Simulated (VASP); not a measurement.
# NbSi2: pressure against volume scale, fitted and tested on a withheld row

System: NbSi2, 3 Nb and 6 Si in the cell, space group P6_222. From the study “NbSi2: a set of VASP runs”.

Method: r2SCAN; plane waves and PAW (Nb_sv, Si) (VASP 6.6.1). Settings shared by all rows: PAW datasets (Nb_sv, Si), PAW release PBE 64, 5×5×3 k-mesh, ENCUT 400 eV, ISMEAR 0, SIGMA 0.05 eV. Total energies from different functionals or data sets have different zeros and can't be compared. Relaxing cell and atoms (LDA + U, through ASE): The cell shrank by 0.6 % in volume. From the first step to the last the energy fell by 0.011 eV, and the largest move was 0.014 Å (Si6 and 5 other atoms alike). Spin-orbit coupling is left out; it would split some degenerate bands. The k-sampling is coarse for a metal, so the Fermi level, moments, pressures and the shape of the cell carry errors. With an odd electron count and no spin the cell is a metal by construction. No search among competing phases was made, and a listed structure need not be the one stable at ambient conditions.

Results; the value marked ? is withheld:

```
volume scale  pressure (GPa)
        0.94           10.11
        0.96            5.51
        0.98               ?
           1           -2.33
        1.02           -5.66
        1.04           -8.64
        1.06          -11.31
```

Choose a law, fit it, and give the withheld pressure (volume scale = 0.98).

**Law.** The bulk modulus is B = −dP/d ln V, and it changes with volume, so the pressure is fitted as a parabola in u = ln(V/1). In symbols, P = c0 + c1 u + c2 u², with pressure in GPa.

**Fit.** Least squares on 6 rows gives c0 = -2.326, c1 = -176.637 and c2 = 389.461.

```
volume scale          u  computed      fit  computed − fit
        0.94  -0.061875     10.11   10.095           0.015
        0.96  -0.040822      5.51    5.534          -0.024
           1          0     -2.33   -2.326          -0.004
        1.02   0.019803     -5.66   -5.671           0.011
        1.04   0.039221     -8.64   -8.655           0.015
        1.06   0.058269    -11.31  -11.296          -0.014
```

At V = 1, where u = 0, the slope gives B = −dP/d ln V = 177 GPa. The fit crosses zero pressure at u = -0.0128, V = 0.9873.

Shape and fractional positions are held, so this modulus can lie above that of a cell free to relax.

**Prediction.** At volume scale = 0.98, u = -0.020203, so the law predicts 1.402 GPa. The computed value is 1.37 GPa, 0.032 below the prediction. The row lies between fitted rows, so this is an interpolation. The miss is 2.1 times the rms residual of the fit, 0.015.

Measured cost of this study's runs, whether or not they are used above (VASP, SCF, r2SCAN, NbSi2, 9 atoms, k-mesh 5×5×3, cutoff 400 eV): 7 runs, 89 s to 1.7 min each, on 4 MPI ranks of AMD EPYC 7R43 (Zen 3), shared host.

[Lines on the potential files, build, host, timing and source positions are cut from VASP's logs without a mark.]

[Logs are printed without paths, hosts, clocks, repeated set-up lines and the standing remarks that a program may print on its own settings, such as how far it seeks lower states.]

[Hosts, paths, dates, database ids (printed as entryN), source tags and the programs' standing remarks are cut or masked in the printed files.]

[A measured line is paired with the nearest computed mode of its activity, which favours agreement.]

[In band tables of VASP the shares of atoms and orbitals are scaled to a sum of 1 inside the atoms' spheres.]
